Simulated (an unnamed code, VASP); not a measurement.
# Cross-check of B26P27 (V_B) between VASP and the unnamed code, part 3 of 3

One calculation is typed for both programs; each brings its own data sets. How far apart do they land? Of the first pair: The cell is taken from a series of runs on this material, whose earlier steps may have relaxed, scaled, displaced or heated it; both programs get it as it stands.

VASP 6.6.1 and the unnamed code.

So far. Step 3 (VASP: single point, r2SCAN, pair 1): The run ends at a pressure of 1.01 GPa, with forces up to 0.045 eV/Å. Step 6 (VASP: single point, r2SCAN, start cell, pair 2): The run ends at a pressure of -9.83 GPa, with forces up to 1.7 eV/Å.

## 9. VASP: single point, r2SCAN, relaxed atoms in a fixed cell, pair 3

Level of this step: r2SCAN; plane waves and PAW (B, P) (VASP).

The same cell, functional and mesh now go to VASP, with its own data sets.

Input file INCAR:

```
SYSTEM = B26P27
PREC = Accurate
ENCUT = 460
EDIFF = 1E-06
NELM = 120
ISMEAR = 0
SIGMA = 0.01
LREAL = Auto
ALGO = Normal
METAGGA = R2SCAN
LASPH = .TRUE.
NELECT = 212
NBANDS = 144
LORBIT = 11
LWAVE = .FALSE.
LCHARG = .FALSE.
ISIF = 2
ISYM = 0
GGA_COMPAT = .FALSE.
EFERMI = MIDGAP
LMIXTAU = .TRUE.
KPAR = 4
```

Input file POSCAR:

```
B26P27
1.0
    0.0000000000      6.9066245700      6.9066245700
    6.9066245700      0.0000000000      6.9066245700
    6.9066245700      6.9066245700      0.0000000000
B P
26 27
Direct
    0.0004616921      0.0001670461      0.9993707108
    0.0005359913      0.0000574182      0.3326761840
    0.9983244398      0.0003877751      0.6670390109
    0.0004743191      0.3336254722      0.9993833378
    0.9983410350      0.3344044326      0.3329979674
    0.9986450122      0.3344108213      0.6670346967
    0.0004532881      0.6667354245      0.9993623068
    0.0004457181      0.6667640774      0.3327893994
    0.0004858728      0.6667699358      0.6662376885
    0.3337671652      0.0000574182      0.9994450100
    0.3336743065      0.9999790819      0.3325833252
    0.3336913159      0.9999603723      0.6665153256
    0.3340889487      0.3344044326      0.9972500538
    0.3336703199      0.3338954426      0.3325793386
    0.3332892502      0.3342370486      0.6668811410
    0.3338803808      0.6667640774      0.9993547368
    0.3337684020      0.6668412953      0.3326774207
    0.3340830713      0.6646381260      0.6670338290
    0.6681299922      0.0003877751      0.9972334585
    0.6676063070      0.9999603723      0.3326003347
    0.6679817028      0.9995936768      0.6668907215
    0.6681256780      0.3344108213      0.9975540309
    0.6679721223      0.3342370486      0.3321982689
    0.6673286698      0.6667699358      0.9993948914
    0.6681248103      0.6646381260      0.3329920900
    0.6681280936      0.6649384227      0.6670371122
    0.2514416111      0.2492233756      0.2503506298
    0.2509642740      0.2493396848      0.5819783011
    0.2504546050      0.2494468102      0.9163780108
    0.2502847504      0.5840295362      0.2491937692
    0.2504740030      0.5837512857      0.5820720699
    0.2503875648      0.5838007836      0.9164144140
    0.2503595347      0.9166723627      0.2492685534
    0.2514521461      0.9177545138      0.5818388976
    0.2503006666      0.9165956192      0.9166253823
    0.5830692824      0.2493396848      0.2498732926
    0.5777178691      0.2440064717      0.5766268878
    0.5797732039      0.2460422342      0.9292342478
    0.5831630512      0.5837512857      0.2493830218
    0.5797469935      0.5966579607      0.5786560122
    0.5832911458      0.5838758134      0.9164639630
    0.5829298789      0.9177545138      0.2503611648
    0.5830538787      0.9172716025      0.5819628974
    0.5831638030      0.9167477309      0.9163677112
    0.9174689921      0.2494468102      0.2493636236
    0.9303252290      0.2460422342      0.5786822226
    0.9175790610      0.2495736058      0.9164880796
    0.9175053952      0.5838007836      0.2492965835
    0.9175549443      0.5838758134      0.5822001644
    0.9172065586      0.5834942975      0.9161155772
    0.9177163636      0.9165956192      0.2492096854
    0.9174586925      0.9167477309      0.5820728217
    0.9175113527      0.9166708446      0.9164203714
```

Input file KPOINTS:

```
Points of the shifted mesh
8
Reciprocal
 0.2500000000  0.2500000000  0.2500000000 1
 0.2500000000  0.2500000000  0.7500000000 1
 0.2500000000  0.7500000000  0.2500000000 1
 0.2500000000  0.7500000000  0.7500000000 1
 0.7500000000  0.2500000000  0.2500000000 1
 0.7500000000  0.2500000000  0.7500000000 1
 0.7500000000  0.7500000000  0.2500000000 1
 0.7500000000  0.7500000000  0.7500000000 1
```

Potentials, in the order of the species: B and P (PBE family, release 64).

The run is started by

```
> mpirun -np 8 vasp_std
```

The log of the run:

```text
[... set-up lines as in an earlier step ...]
 entering main loop
       N       E                     dE             d eps       ncg     rms          rms(c)
DAV:   1     0.497067935439E+03    0.49707E+03   -0.88698E+04  2304   0.122E+03
DAV:   2    -0.446073325028E+03   -0.94314E+03   -0.89144E+03  2792   0.217E+02
DAV:   3    -0.508640938500E+03   -0.62568E+02   -0.61605E+02  2856   0.527E+01
DAV:   4    -0.510078435572E+03   -0.14375E+01   -0.14273E+01  2888   0.854E+00
DAV:   5    -0.510118303625E+03   -0.39868E-01   -0.39750E-01  2856   0.130E+00BRMIX: very serious problems
 the old and the new charge density differ
 old charge density:   213.00000 new  212.00000
BRMIX: very serious problems
 the old and the new charge density differ
 old charge density:   213.00000 new  212.00000
BRMIX: very serious problems
 the old and the new charge density differ
 old charge density:   213.00000 new  212.00000
BRMIX: very serious problems
 the old and the new charge density differ
 old charge density:   213.00000 new  212.00000
    0.382E+01
DAV:   6    -0.483070031819E+03    0.27048E+02   -0.25899E+01  2608   0.107E+01    0.230E+01
DAV:   7    -0.455959037422E+03    0.27111E+02   -0.63094E+00  2840   0.596E+00    0.516E+00
DAV:   8    -0.459955963718E+03   -0.39969E+01   -0.91952E+00  2488   0.743E+00    0.220E+00
DAV:   9    -0.462276461828E+03   -0.23205E+01   -0.13565E+00  2560   0.349E+00    0.124E+00
[...]
DAV:  20    -0.462293926690E+03   -0.53565E-05   -0.19955E-06  1720   0.521E-03    0.265E-03
DAV:  21    -0.462293927773E+03   -0.10830E-05   -0.39727E-07  1376   0.174E-03    0.907E-04
DAV:  22    -0.462293927975E+03   -0.20177E-06   -0.14185E-07  1344   0.111E-03
   1 F= -.46229393E+03 E0= -.46229393E+03  d E =-.295073E-78
```

Hardware: 8 MPI ranks of Intel Xeon Platinum 8375C at 2.90GHz (Ice Lake), shared host.

From OUTCAR (step 9):

```text
  Total      -39.8676796    -39.8710596    -39.8694728      0.2636779      0.2586673      0.2350457
  in kB      -96.9402195    -96.9484380    -96.9445796      0.6411459      0.6289623      0.5715252
  external PRESSURE =     -96.9444123 kB  Pullay stress =       0.0000000 kB

 POSITION                                       TOTAL-FORCE (eV/Angst)
 -----------------------------------------------------------------------------------
      6.90343      6.90547      0.00434         0.000543     -0.000195      0.000366
      2.29807      2.30137      0.00410        -0.000096      0.000765      0.000613
      4.60967     11.50204      6.89773        -0.003356      0.001035     -0.002700
      9.20659      6.90564      2.30750        -0.000686      0.001492     -0.000415
      4.60950      9.19506      9.20477         0.000150     -0.004105     -0.000047
      6.91661     11.50422      9.20692         0.002347      0.000706      0.001563
     11.50711      6.90535      4.60802         0.000812      0.000892      0.001084
      6.90354      2.30153      4.60817        -0.000697      0.001139     -0.000222
      9.20658      4.60481      4.60849        -0.000787     -0.001136     -0.000699
      6.90319      9.20800      2.30560         0.000668     -0.000019     -0.000125
      9.20351      4.60159      9.21104         0.000009     -0.000031     -0.000324
     11.50972      6.90805      9.21103         0.001015     -0.002752     -0.000032
      9.19724      9.19506      4.61703         0.000206     -0.004222     -0.000020
      4.60309      4.60154      4.61063         0.000870      0.000249      0.000631
[...]
-----------------------------------------------------------------------------------
    total drift:                                0.002031      0.028032      0.004974

  FREE ENERGIE OF THE ION-ELECTRON SYSTEM (eV)
  ---------------------------------------------------
  free  energy   TOTEN  =      -462.2939279750 eV

  energy  without entropy=     -462.2939279750  energy(sigma->0) =     -462.29392798

[... 1 part as in an earlier step ...]

[... 1 further part left out ...]
```

The run ends at a pressure of -9.69 GPa, with forces up to 0.032 eV/Å.

## 10. Side by side

Both answers:

| quantity | unnamed code | VASP | difference |
| --- | --- | --- | --- |
| gap on the k mesh (eV) | 0.265 | 0.265 | 0.000 |

The largest component of a force difference here is 23 meV/Å. A gap on the mesh is an upper bound, since the band edges may lie between its points. The cell carries a charge of +1 e against a uniform background, so its pressure also hangs on how the neutralising background is counted, and in a defect's cell a gap may be the spacing between its levels.

## 11. Outcome

```
difference in gap on the k mesh (single point, r2SCAN, pair 1)                                : -0.022 eV
r.m.s. force difference (single point, r2SCAN, pair 1)                                        : 7.3 meV/Å
r.m.s. force difference (single point, r2SCAN, start cell, pair 2)                            : 1.2 % of the r.m.s. force
difference in gap on the k mesh (single point, r2SCAN, relaxed atoms in a fixed cell, pair 3) : 1.4e-4 eV
```

**Reading.** The r.m.s. force difference is 7.3 meV/Å (single point, r2SCAN, pair 1), within the 12 meV/Å picked in this series as the mark of a large difference. Such differences can come from data sets, numerical settings and the points named under the comparisons, not from the functional's error against experiment.

[Lines on the potential files, build, host, timing and source positions are cut from VASP's logs without a mark.]

[Logs are printed without paths, hosts, clocks, repeated set-up lines and the standing remarks that a program may print on its own settings, such as how far it seeks lower states.]

[Hosts, paths, dates, database ids (printed as entryN), source tags and the programs' standing remarks are cut or masked in the printed files.]

[VASP runs that did not converge can be left out without a line of their own.]
